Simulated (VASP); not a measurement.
# LiPb (Pm-3m) in VASP: further runs

LiPb is run at these levels: r2SCAN; tasks: single point.

Program: VASP 6.6.1. These are calculated values, not measurements. Logs are shortened: lines on timing, memory, paths and dates and some standing lists are left out, and cuts for length are marked.

## Step 1: The cell of the first run

Symmetry: Pm-3m, No. 221, cubic system. The conventional cell has a = 3.516 Å, b = 3.516 Å, c = 3.516 Å, α = 90.00°, β = 90.00°, γ = 90.00°. Within 4.0 Å of Li (site symmetry m-3m) lie 8 Pb at 3.05 Å and 6 Li at 3.52 Å. Pb (site symmetry m-3m) has 8 Li at 3.05 Å and 6 Pb at 3.52 Å within 4.0 Å.

## Step 2: Single point, r2SCAN

Input file POSCAR:

```
LiPb
1.0
    3.5163249500      0.0000000000      0.0000000000
    0.0000000000      3.5163249500      0.0000000000
    0.0000000000      0.0000000000      3.5163249500
Li Pb
1 1
Direct
    0.5000000000      0.5000000000      0.5000000000
    0.0000000000      0.0000000000      0.0000000000
```

Input file INCAR.step1:

```
PREC     = Accurate       # precision mode
ENCUT    = 520            # plane-wave cutoff, eV
ISMEAR   = -1             # smearing method
SIGMA    = 0.1            # smearing width, eV
LREAL    = False          # projectors in reciprocal space
LASPH    = True           # aspherical terms in the spheres
NELM     = 100            # most SCF steps
NBANDS   = 16             # bands
GGA      = PE             # functional
ALGO     = Normal         # electronic algorithm
EDIFF    = 1E-4           # SCF threshold, eV
LWAVE    = True           # write WAVECAR
LCHARG   = False          # write CHGCAR
```

Input file INCAR.step2:

```
PREC     = Accurate       # precision mode
ENCUT    = 520            # plane-wave cutoff, eV
EDIFF    = 1E-6           # SCF threshold, eV
ISMEAR   = -1             # smearing method
SIGMA    = 0.1            # smearing width, eV
LREAL    = False          # projectors in reciprocal space
LASPH    = True           # aspherical terms in the spheres
NELM     = 100            # most SCF steps
ALGO     = Normal         # electronic algorithm
ISIF     = 2              # what is computed and relaxed
LWAVE    = False          # write WAVECAR
LCHARG   = False          # write CHGCAR
METAGGA  = R2SCAN         # meta-GGA
LMIXTAU  = True         
NBANDS   = 16             # bands
ISTART   = 1
```

Input file KPOINTS:

```
regular mesh
0
Gamma
  10 10 10
```

Potentials or basis: VASP PAW PBE potentials, release 64 (Li_sv, Pb_d).

Command:

```bash
cat potpaw_PBE.64/Li_sv/POTCAR potpaw_PBE.64/Pb_d/POTCAR > POTCAR
cp INCAR.step1 INCAR
mpirun -np 1 vasp_std > vasp.out
cp INCAR.step2 INCAR
mpirun -np 1 vasp_std > vasp.out
```

OUTCAR:

```text
PREC = Accurate
   ENCUT = 520
   EDIFF = 1E-6
   ISMEAR = -1
   LREAL = False
   LASPH = True
   NELM = 100
   ISIF = 2
   METAGGA = R2SCAN
   ISTART = 1

 ion  position               nearest neighbor table
   1  0.500  0.500  0.500-   2 3.05   2 3.05   2 3.05   2 3.05   2 3.05   2 3.05   2 3.05   2 3.05

   2  0.000  0.000  0.000-   1 3.05   1 3.05   1 3.05   1 3.05   1 3.05   1 3.05   1 3.05   1 3.05

  LATTYP: Found a simple cubic cell.
 ALAT       =     3.5163249500

  Lattice vectors:

 A1 = (   3.5163249500,   0.0000000000,   0.0000000000)
 A2 = (   0.0000000000,   3.5163249500,   0.0000000000)
 A3 = (   0.0000000000,   0.0000000000,   3.5163249500)

Analysis of symmetry for initial positions (statically):
=====================================================================
 Subroutine PRICEL returns:
 Original cell was already a primitive cell.

 Routine SETGRP: Setting up the symmetry group for a
 simple cubic supercell.

 Subroutine GETGRP returns: Found 48 space group operations
 (whereof 48 operations were pure point group operations)
 out of a pool of 48 trial point group operations.

The static configuration has the point symmetry O_h .

Analysis of symmetry for dynamics (positions and initial velocities):
=====================================================================
 Subroutine PRICEL returns:
 Original cell was already a primitive cell.

 Routine SETGRP: Setting up the symmetry group for a
 simple cubic supercell.

 Subroutine GETGRP returns: Found 48 space group operations
 (whereof 48 operations were pure point group operations)
 out of a pool of 48 trial point group operations.

The dynamic configuration has the point symmetry O_h .

 Subroutine INISYM returns: Found 48 space group operations
 (whereof 48 operations are pure point group operations),
 and found     1 'primitive' translations

----------------------------------------------------------------------------------------

                                     Primitive cell

  volume of cell :      43.4777

  direct lattice vectors                    reciprocal lattice vectors
     3.516324950  0.000000000  0.000000000     0.284387824  0.000000000  0.000000000
     0.000000000  3.516324950  0.000000000     0.000000000  0.284387824  0.000000000
     0.000000000  0.000000000  3.516324950     0.000000000  0.000000000  0.284387824

  length of vectors
     3.516324950  3.516324950  3.516324950     0.284387824  0.284387824  0.284387824

  position of ions in fractional coordinates (direct lattice)
     0.500000000  0.500000000  0.500000000
     0.000000000  0.000000000  0.000000000

  ion indices of the primitive-cell ions
   primitive index   ion index
                 1           1
                 2           2

----------------------------------------------------------------------------------------

 KPOINTS: regular mesh

Automatic generation of k-mesh.
 Grid dimensions read from file:
 generate k-points for:   10   10   10

 Generating k-lattice:

  Cartesian coordinates                     Fractional coordinates (reciprocal lattice)
     0.028438782  0.000000000  0.000000000     0.100000000  0.000000000  0.000000000
     0.000000000  0.028438782  0.000000000     0.000000000  0.100000000  0.000000000
     0.000000000  0.000000000  0.028438782     0.000000000  0.000000000  0.100000000

  Length of vectors
     0.028438782  0.028438782  0.028438782

  Shift w.r.t. Gamma in fractional coordinates (k-lattice)
     0.000000000  0.000000000  0.000000000

 Subroutine IBZKPT returns following result:
 ===========================================

 Found     56 irreducible k-points:

 Following reciprocal coordinates:
            Coordinates               Weight
  0.000000  0.000000  0.000000      1.000000
  0.100000  0.000000  0.000000      6.000000
  0.200000  0.000000  0.000000      6.000000
  0.300000  0.000000  0.000000      6.000000
  0.400000  0.000000  0.000000      6.000000
  0.500000  0.000000  0.000000      3.000000
[... 16 lines left out ...]
  0.200000  0.100000  0.100000     24.000000
  0.300000  0.100000  0.100000     24.000000
 [... further k-points ...]
   k-points           NKPTS =     56   k-points in BZ     NKDIM =     56   number of bands    NBANDS=     16
   number of dos      NEDOS =    301   number of ions     NIONS =      2
   total plane-waves  NPLWV =  21952
   dimension x,y,z NGX =    28 NGY =   28 NGZ =   28
   dimension x,y,z NGXF=    56 NGYF=   56 NGZF=   56
   ions per type =               1   1
   NGX,Y,Z   is equivalent  to a cutoff of  13.24, 13.24, 13.24 a.u.
   NGXF,Y,Z  is equivalent  to a cutoff of  26.48, 26.48, 26.48 a.u.
 SYSTEM =  unknown system
   PREC   = accura    normal or accurate (medium, high low for compatibility)
   ISTART =      1    job   : 0-new  1-cont  2-samecut
   ICHARG =      0    charge: 1-file 2-atom 10-const
   ISPIN  =      1    spin polarized calculation?
   LNONCOLLINEAR =      F non collinear calculations
   LSORBIT =      F    spin-orbit coupling
   LASPH  =      T    aspherical Exc in radial PAW
   ENCUT  =  520.0 eV  38.22 Ry    6.18 a.u.   6.54  6.54  6.54*2*pi/ulx,y,z
   NELM   =    100;   NELMIN=  2; NELMDL=  0     # of ELM steps
   EDIFF  = 0.1E-05   stopping-criterion for ELM
   LREAL  =      F    real-space projection
   EDIFFG = 0.1E-04   stopping-criterion for IOM
   NSW    =      0    number of steps for IOM
   IBRION =     -1    ionic relax: 0-MD 1-quasi-New 2-CG
   NFREE  =      0    steps in history (QN), initial steepest desc. (CG)
   ISIF   =      2    stress and relaxation
   ISYM   =      2    0-nonsym 1-usesym 2-fastsym
   POTIM  = 0.5000    time-step for ionic-motion
   TEBEG  =    0.0;   TEEND  =   0.0 temperature during run
   PSTRESS=    0.0 pullay stress
   NELECT =      17.0000    total number of electrons
   NUPDOWN=      -1.0000    fix difference up-down
   EMIN   =  10.00;   EMAX   =-10.00  energy-range for DOS
   EFERMI =   0.00;   METHOD = LEGACY
   ISMEAR =    -1;   SIGMA  =   0.10  broadening in eV -4-tet -1-fermi 0-gaus
   EFERMI_NEDOS =   21; number of points for ismear=-14 and -15
   IALGO  =     38    algorithm
   IMIX   =      4    mixing-type and parameters
     AMIX     =   0.40;   BMIX     =  1.00
     AMIX_MAG =   1.60;   BMIX_MAG =  1.00
  volume/ion in A,a.u.               =      21.74       146.70
  Fermi-wavevector in a.u.,A,eV,Ry     =   1.197114  2.262217 19.498260  1.433082
  Thomas-Fermi vector in A             =   2.333037
   LORBIT       =      0    0 simple, 1 ext, 2 COOP (PROOUT), +10 PAW based schemes
   METAGGA = R2SCAN    functional components
   LHFCALC =     F    Hartree Fock is set to
   AEXX    =    0.0000 exact exchange contribution
   IVDW    =     0    specifies the selected vdW correction
   LEPSILON=     F    determine dielectric tensor
   LRPA    =     F    only Hartree local field effects (RPA)
 non-spin polarized calculation
  energy-cutoff  :      520.00
  volume of cell :       43.48
 maximum number of plane-waves:      1189
 NGX is ok and might be reduce to    28
   NGX = 13   NGY = 13   NGZ = 13

 number of electron      17.0000015 magnetization

 Free energy of the ion-electron system (eV)
  ---------------------------------------------------
  ext. energy  EPLUGINS =         0.00000000
  ---------------------------------------------------
  free energy    TOTEN  =       -59.34437161 eV

  energy without entropy =      -59.32712648  energy(sigma->0) =      -59.33574904

 E-fermi :   5.6801     XC(G=0): -10.2745

 val. band max:        5.5415680852   @ k =   0.4000   0.3000   0.3000
 cond. band min:       5.7094683087   @ k =   0.5000   0.3000   0.3000
 fundamental gap:      0.1679002234
 Fermi energy:         5.6800842990

 k-point     1 :       0.0000    0.0000    0.0000
  band No.  band energies     occupation
      1     -42.8378      2.00000
      2     -11.8319      2.00000
      3     -11.8319      2.00000
      4     -11.5478      2.00000
      5     -11.5478      2.00000
      6     -11.5478      2.00000
[... 8 lines left out ...]
     15      19.8511      0.00000
     16      19.8511      0.00000

 k-point     2 :       0.1000    0.0000    0.0000
  band No.  band energies     occupation
      1     -42.8376      2.00000
      2     -11.8302      2.00000
      3     -11.8079      2.00000
      4     -11.5566      2.00000
      5     -11.5566      2.00000
      6     -11.5471      2.00000
[... 8 lines left out ...]
     15      19.1448      0.00000
     16      19.3915      0.00000

 k-point     3 :       0.2000    0.0000    0.0000
  band No.  band energies     occupation
      1     -42.8373      2.00000
      2     -11.8258      2.00000
      3     -11.7454      2.00000
      4     -11.5795      2.00000
      5     -11.5795      2.00000
      6     -11.5451      2.00000
[... 8 lines left out ...]
     15      17.5374      0.00000
     16      18.5778      0.00000

 k-point     4 :       0.3000    0.0000    0.0000
  band No.  band energies     occupation
      1     -42.8369      2.00000
      2     -11.8203      2.00000
      3     -11.6692      2.00000
      4     -11.6076      2.00000
      5     -11.6076      2.00000
      6     -11.5426      2.00000
[... 8 lines left out ...]
     15      17.1128      0.00000
     16      17.5944      0.00000
[... 324 lines left out ...]
 k-point    22 :       0.1000    0.1000    0.1000
  band No.  band energies     occupation
      1     -42.8374      2.00000
      2     -11.7930      2.00000
      3     -11.7930      2.00000
      4     -11.5657      2.00000
      5     -11.5644      2.00000
      6     -11.5644      2.00000
[... 8 lines left out ...]
     15      17.9500      0.00000
     16      17.9500      0.00000

 k-point    23 :       0.2000    0.1000    0.1000
  band No.  band energies     occupation
      1     -42.8370      2.00000
      2     -11.7888      2.00000
      3     -11.7293      2.00000
      4     -11.5887      2.00000
      5     -11.5879      2.00000
      6     -11.5625      2.00000
[... 8 lines left out ...]
     15      16.8239      0.00000
     16      17.8449      0.00000

 k-point    24 :       0.3000    0.1000    0.1000
  band No.  band energies     occupation
      1     -42.8366      2.00000
      2     -11.7836      2.00000
      3     -11.6514      2.00000
      4     -11.6173      2.00000
      5     -11.6169      2.00000
      6     -11.5598      2.00000
[... 8 lines left out ...]
     15      17.5246      0.00000
     16      19.3369      0.00000

 [... further k-points ...]

------------------------ aborting loop because EDIFF is reached ----------------------------------------

  FORCE on cell =-STRESS in cart. coord.  units (eV):
  Direction    XX          YY          ZZ          XY          YZ          ZX
  --------------------------------------------------------------------------------------
  -------------------------------------------------------------------------------------
  Total        0.1210151      0.1210151      0.1210151     -0.0000000     -0.0000000     -0.0000000
  in kB        4.4594679      4.4594679      4.4594679     -0.0000000     -0.0000000     -0.0000000
  external PRESSURE =       4.4594679 kB  Pullay stress =       0.0000000 kB

 VOLUME and BASIS-vectors are now :
 -----------------------------------------------------------------------------
  energy-cutoff  :      520.00
  volume of cell :       43.48
      direct lattice vectors                 reciprocal lattice vectors
     3.516324950  0.000000000  0.000000000     0.284387824  0.000000000  0.000000000
     0.000000000  3.516324950  0.000000000     0.000000000  0.284387824  0.000000000
     0.000000000  0.000000000  3.516324950     0.000000000  0.000000000  0.284387824

 POSITION                                       TOTAL-FORCE (eV/Angst)
 -----------------------------------------------------------------------------------
      1.75816      1.75816      1.75816         0.000000      0.000000      0.000000
      0.00000      0.00000      0.00000         0.000000      0.000000      0.000000
 -----------------------------------------------------------------------------------
    total drift:                               -0.000000      0.000000      0.000000

  FREE ENERGIE OF THE ION-ELECTRON SYSTEM (eV)
  ---------------------------------------------------
  free  energy   TOTEN  =       -59.3443716093 eV

  energy  without entropy=      -59.3271264783  energy(sigma->0) =      -59.33574904
```

Wall time 1.9 min (1 thread of Intel Xeon 6975P-C (Granite Rapids), shared host); peak memory 0.19 GiB.

What came out:

* Free energy: -59.3444 eV
* Band gap on the k mesh: zero (an odd number of electrons rules out a gap without spin polarisation)

Levels at points of the mesh, in eV from the Fermi level:
```
           k point  band 4  band 5  band 6  band 7  band 8  band 9  band 10  band 11  band 12  band 13
(0.00, 0.00, 0.00)  -17.23  -17.23  -17.23  -11.17    2.46    2.46     2.46     6.53     6.84     6.84
(0.50, 0.00, 0.00)  -17.32  -17.27  -17.22   -9.48   -4.28    4.89     4.89     6.79     8.12     8.12
(0.50, 0.50, 0.00)  -17.31  -17.31  -17.09   -7.59   -3.03   -3.03     2.72     6.94     9.44     9.82
(0.50, 0.50, 0.50)  -17.43  -17.08  -17.08   -5.80   -0.76   -0.76    -0.76     2.85     2.85     2.85
```

Caveat: the cutoff is under 1.25 times the usual one of these potentials, so pressure, stress and relaxed cells hold a basis-set (Pulay) error; the PAW data sets were made with another functional, which shifts forces and pressure a little; spin-orbit coupling is left out, which moves the levels of the heavy elements.

(Continued in part 2 of 2.)

The gap in the log of VASP goes by the Fermi energy; the results here count the filled bands.